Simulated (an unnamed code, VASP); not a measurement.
# Cu2O (Cuprite) in two plane-wave programs

Wanted: the spread between two codes on one cell, functional and k mesh. The structure shown comes from an earlier run, which isn't shown and may have moved the atoms alone.

Program: the unnamed code. Level of theory: plane waves, with VASP 6.6.1 beside it; PBEsol. Results are calculated unless marked as measured.

## Step 1: Starting point

It takes space group Pn-3m (No. 224, cubic). The conventional cell has a = 4.260 Å, b = 4.260 Å, c = 4.260 Å, α = 90.00°, β = 90.00°, γ = 90.00°. Nearest to Cu lie 2 O at 1.84 Å. Nearest to O lie 4 Cu at 1.84 Å. Farther neighbours and most contacts between anions are not listed.

## Step 2: unnamed code: elastic constants, PBEsol

The unnamed code runs on its default PAW (the set named soft_2) files.

Elastic constants are differences of stresses under small strains, so they test the stress and the mesh.

The input, input.yaml:

```yaml
crystal:
  lattice:
    - [4.26, 0.0, 0.0]
    - [0.0, 4.26, 0.0]
    - [0.0, 0.0, 4.26]
  atoms:
    - { symbol: Cu, position: [0.25, 0.25, 0.25] }
    - { symbol: Cu, position: [0.25, 0.75, 0.75] }
    - { symbol: Cu, position: [0.75, 0.75, 0.25] }
    - { symbol: Cu, position: [0.75, 0.25, 0.75] }
    - { symbol: O, position: [0.0, 0.0, 0.0] }
    - { symbol: O, position: [0.5, 0.5, 0.5] }
kpoints:
  mp_grid: { grid: [8, 8, 8] }
hamiltonian:
  xc: pbesol
scf:
  occupations: { method: gaussian, width: 0.02 }
output:
  forces: true
  stress: true
  eigenvalues: true
elastic:
  mode: relaxed_ion
  stencil: two_point
```

The run is started by

```
$ dft run input.yaml --threads 4 --pin off --max-ram 16384MiB --backend cpu --events-out ev --progress --plain --runs-dir out
```

Numbers of over 12 decimals in the logs are rounded to 6 here.

The log of the run:

```text
Engine: dft, aarch64-unknown-linux-gnu
Pseudopotentials: kind: paw
Pseudopotential: Cu, paw, valence charge 19, recommended cutoff 420 eV (normal), Cu.paw
Pseudopotential: O, paw, valence charge 6, recommended cutoff 420 eV (normal), O.paw
Functional definition: PBEsol
  exchange = pbesol_x
  correlation = pbesol_c
Crystal: 6 atoms, lattice volume = 77.309 Å³
Basis set: ecut = 420 eV, 1503 PW (Γ), exchange–correlation on 60×60×60 points (8 copies of the dense FFT grid, shifted against one another)
Bands: 53, of which v1, the nominal top of the filled ones, is band 44 counted from 1 (43 counted from 0)
Symmetry: 48 space group operations
Space group: Pn-3m (ITA 224), of the structure as read, at distance tolerance 4.3e-5 Å
k-points: 35 of 512
Non-local potential: Cu, projectors of the file, l = 0: 3, l = 1: 2, l = 2: 3, l = 3: 1
Non-local potential: O, projectors of the file, l = 0: 2, l = 1: 2, l = 2: 1
PAW form: soft (Blöchl's): semilocal exchange-correlation on the pseudo side does not see the compensation charge
PAW frozen core: Cu, regenerated for the run's functional, and the local potential with it (the file was generated under x = pbe(κ = 0.804, μ = 0.219515), c = pbe(β = 0.066725))
PAW frozen core: O, regenerated for the run's functional, and the local potential with it (the file was generated under x = pbe(κ = 0.804, μ = 0.219515), c = pbe(β = 0.066725))
PAW one-centre angular grid: Cu, 590 points (default); XC on 64 Gauss nodes
PAW one-centre angular grid: O, 110 points (default); XC on 64 Gauss nodes
Initial density: superposition of atomic densities (neutral atoms: chi_scale 0, normalization atom), corrected by the library's trained network
Initial wavefunctions: pseudopotential atomic-orbital guess
Functional: x = pbesol(κ = 0.804, μ = 0.123457), c = pbesol(β = 0.046)
SCF iter   1: F=—  HF=-27473.972957 eV  |F-HF|=—  |Δ(HF+E_count)|=         —  Δρ=1.99e-2  dr2=2.02e-1  ethr=1.77e-3  ⟨swp⟩=6.3  Hψ=6410  notcnv=0  defer=2
preconditioner: auto → Resta (q_TF=auto, 2.788 Å⁻¹)  ε∞=11.2  [insulator: Δε(μ)=0.493 eV  Ē_g=9.877 eV  σ=0.020 eV  W_gap=1.00  n_scr=26 (ndim 8)  ℏωp=31.6 eV  f_vac=0.023  D(μ)=0.00/eV (n_scr^D=0)  ε∞_Penn≈11.2]
SCF iter   2: F=—  HF=-27473.940295 eV  |F-HF|=—  |Δ(HF+E_count)|=   3.27e-2  Δρ=9.82e-3  dr2=3.86e-2  ethr=2.30e-4  ⟨swp⟩=2.2  Hψ=3272  notcnv=0  defer=104
SCF iter   3: F=—  HF=-27473.926035 eV  |F-HF|=—  |Δ(HF+E_count)|=   1.43e-2  Δρ=4.02e-3  dr2=8.45e-3  ethr=4.39e-5  ⟨swp⟩=2.5  Hψ=3154  notcnv=0  defer=104
SCF iter   4: F=—  HF=-27473.924683 eV  |F-HF|=—  |Δ(HF+E_count)|=   1.35e-3  Δρ=1.38e-3  dr2=1.28e-3  ethr=9.60e-6  ⟨swp⟩=2.4  Hψ=2394  notcnv=0  defer=104
SCF iter   5: F=—  HF=-27473.924484 eV  |F-HF|=—  |Δ(HF+E_count)|=   1.99e-4  Δρ=3.78e-4  dr2=6.72e-5  ethr=1.46e-6  ⟨swp⟩=2.3  Hψ=2438  notcnv=0  defer=104
SCF iter   6: F=—  HF=-27473.924402 eV  |F-HF|=—  |Δ(HF+E_count)|=   8.20e-5  Δρ=7.41e-5  dr2=3.89e-6  ethr=7.64e-8  ⟨swp⟩=2.0  Hψ=2624  notcnv=0  defer=104
SCF iter   7: F=—  HF=-27473.924407 eV  |F-HF|=—  |Δ(HF+E_count)|=   4.86e-6  Δρ=3.71e-5  dr2=8.79e-7  ethr=4.42e-9  ⟨swp⟩=2.0  Hψ=2747  notcnv=0  defer=104
SCF iter   8: F=—  HF=-27473.924407 eV  |F-HF|=—  |Δ(HF+E_count)|=   1.94e-9  Δρ=2.90e-6  dr2=5.76e-9  ethr=9.99e-10  ⟨swp⟩=1.9  Hψ=2408  notcnv=0  defer=104
SCF iter   9: F=—  HF=-27473.924407 eV  |F-HF|=—  |Δ(HF+E_count)|=   3.52e-9  Δρ=8.48e-7  dr2=3.75e-10  ethr=6.54e-12  ⟨swp⟩=2.1  Hψ=2682  notcnv=0  defer=104
SCF iter  10: F=—  HF=-27473.924407 eV  |F-HF|=—  |Δ(HF+E_count)|=  1.02e-10  Δρ=1.80e-7  dr2=2.41e-11  ethr=4.26e-13 (applied; sched 1.00e-12)  ⟨swp⟩=2.0  Hψ=2290  notcnv=0  defer=104
[...]
SCF 1 converged in 13 iterations: F = -27473.924407 eV  dr2 = 3.98e-14
  greatest PAW one-centre occupation: 1.000 electrons in one spin orbital (limit 2), on the Cu atom at site 3 (counted from 0), in its partial waves of l = 0
Crystal: 6 atoms, lattice volume = 77.154 Å³
Symmetry: 16 space group operations
k-points: 75 of 512
Initial density: handed on by an earlier stage of this run
Initial wavefunctions: those handed on with the density
[...]
SCF 9 converged in 13 iterations: F = -27473.924372 eV  dr2 = 2.45e-14
relax step   2: F+E_penalty+E_count = -27473.92437247 eV  Δ(F+E_penalty+E_count) = -5.722e-5 eV  max|allowed force component| = 4.574e-7 eV/Å  Δτ_max = 0.0019 Å  (13 SCF iters, accepted)
[...]
SCF iter   1: F=—  HF=-27473.924486 eV  |F-HF|=—  |Δ(HF+E_count)|=         —  Δρ=9.75e-7  dr2=3.36e-10  ethr=1.00e-12  ⟨swp⟩=2.1  Hψ=21694  notcnv=0
SCF iter   2: F=—  HF=-27473.924372 eV  |F-HF|=—  |Δ(HF+E_count)|=   1.13e-4  Δρ=8.64e-7  dr2=3.93e-10  ethr=3.82e-13 (applied; sched 1.00e-12)  ⟨swp⟩=3.0  Hψ=10780  notcnv=0
SCF iter   3: F=—  HF=-27473.924372 eV  |F-HF|=—  |Δ(HF+E_count)|=  7.64e-11  Δρ=4.26e-7  dr2=7.81e-11  ethr=4.46e-13 (applied; sched 1.00e-12)  ⟨swp⟩=1.8  Hψ=5958  notcnv=0
SCF iter   4: F=—  HF=-27473.924372 eV  |F-HF|=—  |Δ(HF+E_count)|=    0.00e0  Δρ=3.06e-7  dr2=3.92e-11  ethr=8.87e-14 (applied; sched 1.00e-12)  ⟨swp⟩=1.0  Hψ=5565  notcnv=0
SCF iter   5: F=—  HF=-27473.924372 eV  |F-HF|=—  |Δ(HF+E_count)|=  3.64e-12  Δρ=2.01e-7  dr2=1.46e-11  ethr=4.46e-14 (applied; sched 1.00e-12)  ⟨swp⟩=1.1  Hψ=5575  notcnv=0
SCF iter   6: F=—  HF=-27473.924372 eV  |F-HF|=—  |Δ(HF+E_count)|=  3.64e-12  Δρ=1.44e-7  dr2=7.38e-12  ethr=1.66e-14 (applied; sched 1.00e-12)  ⟨swp⟩=1.0  Hψ=5565  notcnv=0
SCF iter   7: F=—  HF=-27473.924372 eV  |F-HF|=—  |Δ(HF+E_count)|=  3.64e-12  Δρ=8.46e-8  dr2=2.56e-12  ethr=8.39e-15 (applied; sched 1.00e-12)  ⟨swp⟩=1.4  Hψ=5635  notcnv=0
SCF iter   8: F=—  HF=-27473.924372 eV  |F-HF|=—  |Δ(HF+E_count)|=  7.28e-12  Δρ=6.04e-8  dr2=1.29e-12  ethr=2.90e-15 (applied; sched 1.00e-12)  ⟨swp⟩=1.0  Hψ=5565  notcnv=0
SCF iter   9: F=—  HF=-27473.924372 eV  |F-HF|=—  |Δ(HF+E_count)|=  3.64e-12  Δρ=4.32e-8  dr2=6.58e-13  ethr=1.46e-15 (applied; sched 1.00e-12)  ⟨swp⟩=1.0  Hψ=5565  notcnv=0
SCF iter  10: F=-27473.924372 eV  HF=-27473.924372 eV  |F-HF|=7.28e-12  |Δ(HF+E_count)|=  7.28e-12  Δρ=4.48e-9  dr2=9.96e-15  ethr=1.00e-12  ⟨swp⟩=2.2  Hψ=18682  notcnv=0
SCF 10 converged in 10 iterations: F = -27473.924372 eV  dr2 = 9.96e-15
SCF converged after 13 iterations
Free energy (F): -27473.924407 eV
Harris-Foulkes:  -27473.924407 eV  (|F-HF|=0.00e0)
Internal energy: -27473.924407 eV  (E = F + TS)
E sigma→0 (E₀):  -27473.924407 eV
Fermi energy:    11.076263 eV
--- Per-component energies (eV) ---
  E_band       = -1839.604417
  E_kinetic    = 1543.100416
  E_local      = -19732.995041  (includes V_loc(G=0)·N_el)
  E_nonlocal   = 1684.236576
  E_hartree    = 8598.986660
  E_xc         = -493.693655
  E_vxc        = -637.855705  (∫ρ·V_xc dr)
  E_paw        = -6824.201543  (= ΣΔE_a)
  E_vpaw       = -1894.069957  (= ΣTr[D̂ρ^β])
  E_aug_tail   = 0.005945  (compensation charges beyond the density's cutoff)
  E_ewald      = -12250.259150
  E_core_change = 0.895385  (= ΣΔE_core)
  E_smearing   = -0.000000  (= −TS)
  E_closure    = 0.000000  (closes the sum)
  Σ components = -27473.924407   (vs F -27473.924407, Δ=0.00e0)
--- Forces (eV/Å), atoms counted from 1 ---
  atom   1  Cu     0.00000000    -0.00000000     0.00000000
  atom   2  Cu     0.00000000    -0.00000000     0.00000000
  atom   3  Cu     0.00000000    -0.00000000    -0.00000000
  atom   4  Cu     0.00000000    -0.00000000     0.00000000
  atom   5  O      0.00000000     0.00000000    -0.00000000
  atom   6  O      0.00000000     0.00000000    -0.00000000
  max |Σ_I F_I| component: 2.31e-18 eV/Å
--- Stress (GPa, compression-positive) ---
       -3.272085       0.000000       0.000000
        0.000000      -3.272085       0.000000
        0.000000       0.000000      -3.272085
  P = ⅓ Tr σ = -3.2721 GPa (-32.721 kbar)
--- Band table (eV; the first three rows and the last of 35) ---
  k-point 0: bands = [... 40 lower, 9.2783, 10.8267, 10.8267, 10.8267, 11.3249, 11.9741, 11.9741, 18.6929, ... 5 higher]
  k-point 1: bands = [... 40 lower, 9.2628, 10.2216, 10.7874, 10.7874, 11.4615, 12.2315, 12.6229, 18.3580, ... 5 higher]
  k-point 2: bands = [... 40 lower, 9.2802, 9.4440, 10.6748, 10.6748, 11.8516, 12.9010, 13.3723, 17.7453, ... 5 higher]
  k-point 34: bands = [... 40 lower, 9.8188, 10.2599, 10.2599, 10.2599, 13.1954, 13.1954, 13.1954, 15.6672, ... 5 higher]
--- Elastic constants: 2 strain directions × 2 members + reference (group order 48) ---
  dense FFT box of the reference and of every strained cell: 30×30×30
  strains applied: 11, 23; error gains: componentwise 1.00 (the most a stress slope's error grows in a printed constant), spectral 1.73 (1 for all six strains in a standard setting)
  C = ∂σ_k/∂η_j (tension-positive GPa; Voigt order 11 22 33 23 13 12):
       128.778    108.191    108.191     -0.000     -0.000     -0.000
       108.191    128.778    108.191     -0.000     -0.000     -0.000
       108.191    108.191    128.778     -0.000     -0.000     -0.000
        -0.000     -0.000      0.000      7.466     -0.000     -0.000
         0.000      0.000     -0.000      0.000      7.466      0.000
        -0.000     -0.000      0.000      0.000      0.000      7.466
  reference stress σ⁰ (GPa):      3.272      3.272      3.272     -0.000     -0.000     -0.000
  C* (energy form; C + prestress term) asymmetry max|C*_kj − C*_jk| = 4.263e-14 GPa — a small one proves nothing (zero by symmetry where the batch's group is 432, −43m or m−3m); a large one is finite-difference/SCF noise where every solve meets its electron count
  moduli (Voigt/Reuss/Hill, GPa): K = 115.05/115.05/115.05   G = 8.60/8.39/8.49   E = 24.87   ν = 0.464
  mechanically stable: yes (min eigenvalue of sym C = 7.47 GPa)
  strain η (Voigt 11):  stress-route row diagonal C_11 = 128.78 GPa, energy-path curvature d²(F+E_count+ΔE)/dδ²/Ω₀ = 129.80 GPa
         δ    σ_11 (GPa)             F (eV)   n_scf  n_hpsi   n_pw
    -2.000e-3       3.0139      -27473.9274382      11   75923   1528   relax 0 steps, max|allowed force component| 2.08e-17 eV/Å
     2.000e-3       3.5291      -27473.9211041       9   75117   1528   relax 0 steps, max|allowed force component| 2.08e-17 eV/Å
  strain η (Voigt 23):  stress-route row diagonal C_44 = 7.47 GPa, energy-path curvature d²(F+E_count+ΔE)/dδ²/Ω₀ = 6.15 GPa
         δ    σ_23 (GPa)             F (eV)   n_scf  n_hpsi   n_pw
    -2.000e-3      -0.0149      -27473.9243725      10   92362   1528   relax 3 steps, max|allowed force component| 7.30e-7 eV/Å
     2.000e-3       0.0149      -27473.9243725      10   92266   1528   relax 2 steps, max|allowed force component| 4.57e-7 eV/Å
```

The job ended after 66 s (4 threads of Arm Neoverse V1, shared host; peak memory 0.66 GiB).

Reading the cycles: dr2 is the Hartree energy of the density residual (eV), the measure of convergence; HF is the Harris–Foulkes estimate of the energy, which meets the free energy F at convergence.

[end of part 1 of 2]

[Lines on the potential files, build, host, timing and source positions are cut from VASP's logs without a mark.]

[Logs are printed without paths, hosts, clocks, repeated set-up lines and the standing remarks that a program may print on its own settings, such as how far it seeks lower states.]

[Hosts, paths, dates, database ids (printed as entryN), source tags and the programs' standing remarks are cut or masked in the printed files.]

[VASP runs that did not converge can be left out without a line of their own.]
